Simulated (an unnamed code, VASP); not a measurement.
**Te2Pd (Merenskyite) in two plane-wave programs**

Wanted: the spread between two codes on one cell, functional and k mesh. The cell is taken from a series of VASP runs on this material, whose earlier steps may have relaxed, scaled or displaced it; both programs get it as it stands.

Calculated with the unnamed code; plane waves, with VASP 6.6.1 beside it; zone-centre phonons at PBEsol with D3(BJ).

## (1) The structure

Symmetry: P-3m1, No. 164, trigonal system. Conventional cell: a = 3.991 Å, b = 3.991 Å, c = 4.952 Å, α = 90.00°, β = 90.00°, γ = 120.00°. Te has 3 Pd at 2.67 Å nearest. Nearest to Pd lie 6 Te at 2.67 Å. Farther neighbours and most contacts between anions are not listed.

Structure file:

```xyz
3
Lattice="3.9905 0.0000 0.0000 -1.9953 3.4559 0.0000 0.0000 0.0000 4.9519" Properties=species:S:1:pos:R:3 pbc="T T T"
Te    1.9953    1.1520    3.5950
Te    0.0000    2.3039    1.3570
Pd    0.0000    0.0000    0.0000
```

## (2) VASP: zone-centre phonons, PBEsol with D3(BJ)

Second derivatives magnify differences that forces hide, and they need a tight electronic threshold.

Lines of VASP's logs that name or quote its potential files are left out.

INCAR reads:

```
SYSTEM = Te2Pd
PREC = Accurate
ENCUT = 450
EDIFF = 1E-08
NELM = 100
ISMEAR = 1
SIGMA = 0.15
LREAL = .FALSE.
ALGO = Normal
GGA = PS
IVDW = 12
NBANDS = 17
LORBIT = 11
LWAVE = .FALSE.
LCHARG = .FALSE.
KPAR = 4
IBRION = 6
NFREE = 2
POTIM = 0.015
NSW = 1
ISIF = 2
```

POSCAR reads:

```
Te2Pd
1.0
    3.9905397336      0.0000000000      0.0000000000
   -1.9952698668      3.4559087842      0.0000000000
    0.0000000000      0.0000000000      4.9519258393
Te Pd
2 1
Direct
    0.6666666667      0.3333333333      0.7259750818
    0.3333333333      0.6666666667      0.2740249182
    0.0000000000      0.0000000000      0.0000000000
```

KPOINTS reads:

```
Automatic mesh
0
Gamma
10 10 8
0 0 0
```

PAW data sets: Te and Pd (PBE family, release 64).

Started as:

```sh
> mpirun -np 4 vasp_std
```

Numbers of over 12 decimals in the logs are rounded to 6 here.

What it wrote:

```text
[banner, memory and clock lines left out]
running    4 mpi-ranks, on    1 nodes
 distrk:  each k-point on    1 cores,    4 groups
 distr:  one band on    1 cores,    1 groups

 POSCAR found type information on POSCAR TePd
 POSCAR found :  2 types and       3 ions
|                                                                             |
|               ----> ADVICE to this user running VASP <----                  |
|                                                                             |
|     You enforced a specific xc type in the INCAR file but a different       |
|     [... a line on the potential file left out ...]
|     I HOPE YOU KNOW WHAT YOU ARE DOING!                                     |
|                                                                             |

 LDA part: xc-table for (Slater+PW92), standard interpolation
 POSCAR, INCAR and KPOINTS ok, starting setup
 FFT: planning ... GRIDC
 FFT: planning ... GRID_SOFT
 FFT: planning ... GRID
 WAVECAR not read
 entering main loop
       N       E                     dE             d eps       ncg     rms          rms(c)
DAV:   1     0.964888504948E+02    0.96489E+02   -0.85282E+03  3204   0.980E+02
DAV:   2    -0.104470580407E+02   -0.10694E+03   -0.10405E+03  3903   0.200E+02
DAV:   3    -0.143337253347E+02   -0.38867E+01   -0.38618E+01  3881   0.392E+01
DAV:   4    -0.143827997390E+02   -0.49074E-01   -0.49046E-01  4065   0.475E+00
DAV:   5    -0.143838740032E+02   -0.10743E-02   -0.10742E-02  4068   0.636E-01    0.130E+01
DAV:   6    -0.142115408084E+02    0.17233E+00   -0.17402E+00  3368   0.130E+01    0.818E+00
DAV:   7    -0.141295285183E+02    0.82012E-01   -0.68733E-01  3327   0.965E+00    0.397E+00
DAV:   8    -0.140849814896E+02    0.44547E-01   -0.15151E-01  3506   0.390E+00    0.929E-01
DAV:   9    -0.140846268043E+02    0.35469E-03   -0.64322E-03  3686   0.582E-01    0.503E-01
DAV:  10    -0.140843489900E+02    0.27781E-03   -0.16688E-03  3537   0.279E-01    0.879E-02
DAV:  11    -0.140843217500E+02    0.27240E-04   -0.21163E-04  3503   0.931E-02    0.339E-02
DAV:  12    -0.140843226584E+02   -0.90837E-06   -0.11588E-05  4132   0.237E-02    0.182E-02
DAV:  13    -0.140843218433E+02    0.81509E-06   -0.31580E-06  3667   0.124E-02    0.918E-03
DAV:  14    -0.140843215859E+02    0.25740E-06   -0.54116E-07  3496   0.692E-03    0.285E-03
DAV:  15    -0.140843215737E+02    0.12202E-07   -0.44744E-08  3833   0.149E-03    0.975E-04
DAV:  16    -0.140843215913E+02   -0.17671E-07   -0.26878E-09  1831   0.540E-04    0.510E-04
DAV:  17    -0.140843216053E+02   -0.13974E-07   -0.16089E-09  1793   0.305E-04    0.714E-05
DAV:  18    -0.140843216060E+02   -0.70486E-09   -0.21033E-10  1775   0.920E-05
   1 F= -.15685971E+02 E0= -.15685142E+02  d E =-.248637E-02
[... from here on, the cycles between the ionic steps are left out ...]
   2 F= -.15685530E+02 E0= -.15684725E+02  d E =-.241535E-02
   3 F= -.15685530E+02 E0= -.15684725E+02  d E =-.241536E-02
   4 F= -.15685195E+02 E0= -.15684300E+02  d E =-.268766E-02
   5 F= -.15685165E+02 E0= -.15684425E+02  d E =-.222122E-02
   6 F= -.15684808E+02 E0= -.15683980E+02  d E =-.248387E-02
   7 F= -.15684808E+02 E0= -.15683980E+02  d E =-.248387E-02
   8 F= -.15684981E+02 E0= -.15684153E+02  d E =-.248532E-02
 Finite differences progress:
  Degree of freedom:   4/  4
  Displacement:        1/  2
  Total:               7/  8
 bond charge predicted
       N       E                     dE             d eps       ncg     rms          rms(c)
DAV:   1    -0.140777441255E+02    0.55882E-02   -0.52024E+00  3196   0.123E+01    0.398E-01
DAV:   2    -0.140839293494E+02   -0.61852E-02   -0.62586E-02  3438   0.177E+00    0.174E-01
DAV:   3    -0.140836136442E+02    0.31571E-03   -0.12923E-03  3866   0.254E-01    0.121E-01
DAV:   4    -0.140833459458E+02    0.26770E-03   -0.88899E-04  3486   0.183E-01    0.440E-02
DAV:   5    -0.140833364849E+02    0.94608E-05   -0.94151E-05  3566   0.924E-02    0.164E-02
DAV:   6    -0.140833322824E+02    0.42025E-05   -0.16998E-05  3524   0.273E-02    0.124E-02
DAV:   7    -0.140833324830E+02   -0.20059E-06   -0.23815E-06  3999   0.866E-03    0.368E-03
DAV:   8    -0.140833323505E+02    0.13244E-06   -0.67670E-07  3493   0.602E-03    0.899E-04
DAV:   9    -0.140833323517E+02   -0.11451E-08   -0.56649E-08  3951   0.136E-03
   9 F= -.15684981E+02 E0= -.15684153E+02  d E =-.248533E-02
 Finite differences progress:
  Degree of freedom:   4/  4
  Displacement:        2/  2
  Total:               8/  8
```

From OUTCAR (step 2):

```text
ion  position               nearest neighbor table
   1  0.667  0.333  0.726-   3 2.67   3 2.67   3 2.67   2 3.21   2 3.21   2 3.21   2 3.56   2 3.56
                             2 3.56
   2  0.333  0.667  0.274-   3 2.67   3 2.67   3 2.67   1 3.21   1 3.21   1 3.21   1 3.56   1 3.56
                             1 3.56
   3  0.000  0.000  0.000-   1 2.67   2 2.67   1 2.67   2 2.67   1 2.67   2 2.67

  LATTYP: Found a hexagonal cell.
 ALAT       =     3.9905397336
 C/A-ratio  =     1.2409163095

 Subroutine GETGRP returns: Found 12 space group operations
 (whereof 12 operations were pure point group operations)

The static configuration has the point symmetry D_3d.

 Found     94 irreducible k-points:

   k-points           NKPTS =     94   k-points in BZ     NKDIM =     94   number of bands    NBANDS=     17

   dimension x,y,z NGX =    28 NGY =   28 NGZ =   36
   dimension x,y,z NGXF=    56 NGYF=   56 NGZF=   72

   ENCUT  =  450.0 eV  33.07 Ry    5.75 a.u.   6.90  6.90  8.57*2*pi/ulx,y,z

   NELECT =      22.0000    total number of electrons

 k-points in reciprocal lattice and weights: Automatic mesh
   0.00000000  0.00000000  0.00000000       0.001
   0.10000000  0.00000000  0.00000000       0.007
   0.20000000  0.00000000  0.00000000       0.007
   0.30000000  0.00000000  0.00000000       0.007
   0.40000000  0.00000000  0.00000000       0.007
   0.50000000  0.00000000  0.00000000       0.004
   0.10000000  0.10000000  0.00000000       0.007
   0.20000000  0.10000000  0.00000000       0.015
   0.30000000  0.10000000  0.00000000       0.015
[...]
0.40000000  0.20000000  0.50000000       0.007
   0.30000000  0.30000000  0.50000000       0.007

 Edisp (eV)   -1.60165

 average (electrostatic) potential at core
       1 -85.7657       2 -85.7509       3 -72.1683

 E-fermi :   9.0394

 k-point     1 :       0.0000    0.0000    0.0000
  band No.  band energies     occupation
    ...
      6       5.5348      2.00000
      7       5.5348      2.00000
      8       6.6260      2.00000
      9       9.0223      1.19133
     10       9.0223      1.19133
     11       9.5507     -0.00002
     12       9.5507     -0.00002
     13      11.0118     -0.00000
     14      12.0486      0.00000
     15      14.4647      0.00000
    ...

 k-point     2 :       0.1000    0.0000    0.0000
  band No.  band energies     occupation
    ...
      6       5.4630      2.00000
      7       5.4959      2.00000
      8       6.5539      2.00000
      9       7.9709      2.00000
     10       8.3745      2.00000
     11       9.3464     -0.01371
     12      10.1665     -0.00000
     13      11.4359     -0.00000
     14      12.4690      0.00000
     15      14.7843      0.00000
    ...

 k-point     3 :       0.2000    0.0000    0.0000
  band No.  band energies     occupation
    ...
      7       5.4056      2.00000
      8       6.2054      2.00000
      9       6.9468      2.00000
     10       7.5631      2.00000
     11       8.6112      2.00041
     12      10.8606     -0.00000
     13      11.1821     -0.00000
     14      13.2676      0.00000
     15      14.7369      0.00000
     16      15.9975      0.00000
    ...

 Edisp (eV)   -1.60165

  Total      -0.00052    -0.00052     0.00084     0.00000     0.00000    -0.00000
  in kB      -0.01227    -0.01227     0.01976     0.00000     0.00000    -0.00000
  external pressure =       -0.00 kB  Pullay stress =        0.00 kB

  energy-cutoff  :      450.00
  volume of cell :       68.29
      direct lattice vectors                 reciprocal lattice vectors
     3.990539734  0.000000000  0.000000000     0.250592668  0.144679745  0.000000000
    -1.995269867  3.455908784  0.000000000     0.000000000  0.289359489  0.000000000
     0.000000000  0.000000000  4.951925839     0.000000000  0.000000000  0.201941635

 POSITION                                       TOTAL-FORCE (eV/Angst)
 -----------------------------------------------------------------------------------
      1.99527      1.15197      3.59497        -0.000000     -0.000000     -0.065616
     -0.00000      2.30394      1.35695         0.000000      0.000000     -0.066155
      0.00000      0.00000     -0.01500        -0.000000     -0.000000      0.131771
 -----------------------------------------------------------------------------------
    total drift:                               -0.000000      0.000000      0.000270

  FREE ENERGIE OF THE ION-ELECTRON SYSTEM (eV)
  ---------------------------------------------------
  free  energy   TOTEN  =       -15.6849811809 eV

  energy  without entropy=      -15.6824958545  energy(sigma->0) =      -15.68415274

 Eigenvectors and eigenvalues of the dynamical matrix
 ----------------------------------------------------

   1 f  =    5.796704 THz    36.421768 2PiTHz  193.357247 cm-1    23.973232 meV
             X         Y         Z           dx          dy          dz
      1.995270  1.151970  3.594975    -0.000001   -0.383407    0.000000
     -0.000000  2.303939  1.356951    -0.000001   -0.383407   -0.000000
      0.000000  0.000000  0.000000     0.000003    0.840237    0.000000

   2 f  =    5.796704 THz    36.421768 2PiTHz  193.357247 cm-1    23.973232 meV
             X         Y         Z           dx          dy          dz
      1.995270  1.151970  3.594975    -0.383407    0.000001    0.000000
     -0.000000  2.303939  1.356951    -0.383407    0.000001   -0.000000
      0.000000  0.000000  0.000000     0.840237   -0.000003    0.000000

   3 f  =    5.346202 THz    33.591179 2PiTHz  178.330107 cm-1    22.110105 meV
             X         Y         Z           dx          dy          dz
      1.995270  1.151970  3.594975     0.000000   -0.000000   -0.383452
     -0.000000  2.303939  1.356951     0.000000   -0.000000   -0.383452
      0.000000  0.000000  0.000000     0.000000    0.000000    0.840195

   4 f  =    4.304244 THz    27.044364 2PiTHz  143.574133 cm-1    17.800916 meV
             X         Y         Z           dx          dy          dz
      1.995270  1.151970  3.594975    -0.000000    0.000000   -0.707107
     -0.000000  2.303939  1.356951    -0.000000    0.000000    0.707107
      0.000000  0.000000  0.000000     0.000000    0.000000    0.000000

   5 f  =    2.265294 THz    14.233261 2PiTHz   75.562068 cm-1     9.368498 meV
             X         Y         Z           dx          dy          dz
      1.995270  1.151970  3.594975    -0.000000    0.707107    0.000000
     -0.000000  2.303939  1.356951    -0.000000   -0.707107   -0.000000
      0.000000  0.000000  0.000000    -0.000000    0.000000    0.000000

   6 f  =    2.265294 THz    14.233261 2PiTHz   75.562068 cm-1     9.368498 meV
             X         Y         Z           dx          dy          dz
      1.995270  1.151970  3.594975     0.707107   -0.000000   -0.000000
     -0.000000  2.303939  1.356951    -0.707107   -0.000000    0.000000
      0.000000  0.000000  0.000000    -0.000000   -0.000000    0.000000

   7 f/i=    0.001263 THz     0.007935 2PiTHz    0.042124 cm-1     0.005223 meV
             X         Y         Z           dx          dy          dz
      1.995270  1.151970  3.594975     0.000000    0.000000    0.594108
     -0.000000  2.303939  1.356951     0.000000    0.000000    0.594108
      0.000000  0.000000  0.000000     0.000000    0.000000    0.542284

   8 f/i=    0.001813 THz     0.011389 2PiTHz    0.060463 cm-1     0.007496 meV
             X         Y         Z           dx          dy          dz
      1.995270  1.151970  3.594975    -0.093126    0.586793    0.000000
     -0.000000  2.303939  1.356951    -0.093126    0.586793   -0.000000
      0.000000  0.000000  0.000000    -0.084989    0.535517    0.000000

   9 f/i=    0.001813 THz     0.011389 2PiTHz    0.060463 cm-1     0.007496 meV
             X         Y         Z           dx          dy          dz
      1.995270  1.151970  3.594975    -0.586793   -0.093126    0.000000
     -0.000000  2.303939  1.356951    -0.586793   -0.093126   -0.000000
      0.000000  0.000000  0.000000    -0.535517   -0.084989    0.000000

 ELASTIC MODULI CONTR FROM IONIC RELAXATION (kBar)
 Direction    XX          YY          ZZ          XY          YZ          ZX
 --------------------------------------------------------------------------------
 XX        -394.4076    -85.2044   -197.5902     -0.0000    194.9965      0.0000
 YY         -85.2044   -394.4076   -197.5902      0.0000   -194.9965     -0.0000
 ZZ        -197.5902   -197.5902   -162.8061      0.0000     -0.0000     -0.0000
 XY          -0.0000      0.0000      0.0000   -154.6016      0.0000    194.9965
 YZ         194.9965   -194.9965     -0.0000      0.0000   -245.9460     -0.0000
 ZX           0.0000     -0.0000     -0.0000    194.9965     -0.0000   -245.9459
 --------------------------------------------------------------------------------

 total charge
# of ion       s       p       d       tot
------------------------------------------
    1        1.405   1.856   0.074   3.335
    2        1.405   1.856   0.074   3.335
    3        0.492   0.594   8.554   9.641
--------------------------------------------------
tot          3.303   4.307   8.701  16.312

[... 3 further parts left out ...]
```

CONTCAR:

```
Te2Pd
   1.00000000000000
     3.9905397335999999    0.0000000000000000    0.0000000000000000
    -1.9952698668000000    3.4559087842000000    0.0000000000000000
     0.0000000000000000    0.0000000000000000    4.9519258393000003
  Te              Pd
     2     1
Direct
     0.6666666667000030    0.3333333332999970    0.7259750818000015
     0.3333333332999970    0.6666666667000030    0.2740249181999985
     0.0000000000000000    0.0000000000000000   -0.0030291245238278
```

The last energy, forces, stress and levels in OUTCAR belong to the last displaced cell, not to the cell of POSCAR.

[end of part 1 of 2]

[Lines on the potential files, build, host, timing and source positions are cut from VASP's logs without a mark.]

[Logs are printed without paths, hosts, clocks, repeated set-up lines and the standing remarks that a program may print on its own settings, such as how far it seeks lower states.]

[Hosts, paths, dates, database ids (printed as entryN), source tags and the programs' standing remarks are cut or masked in the printed files.]
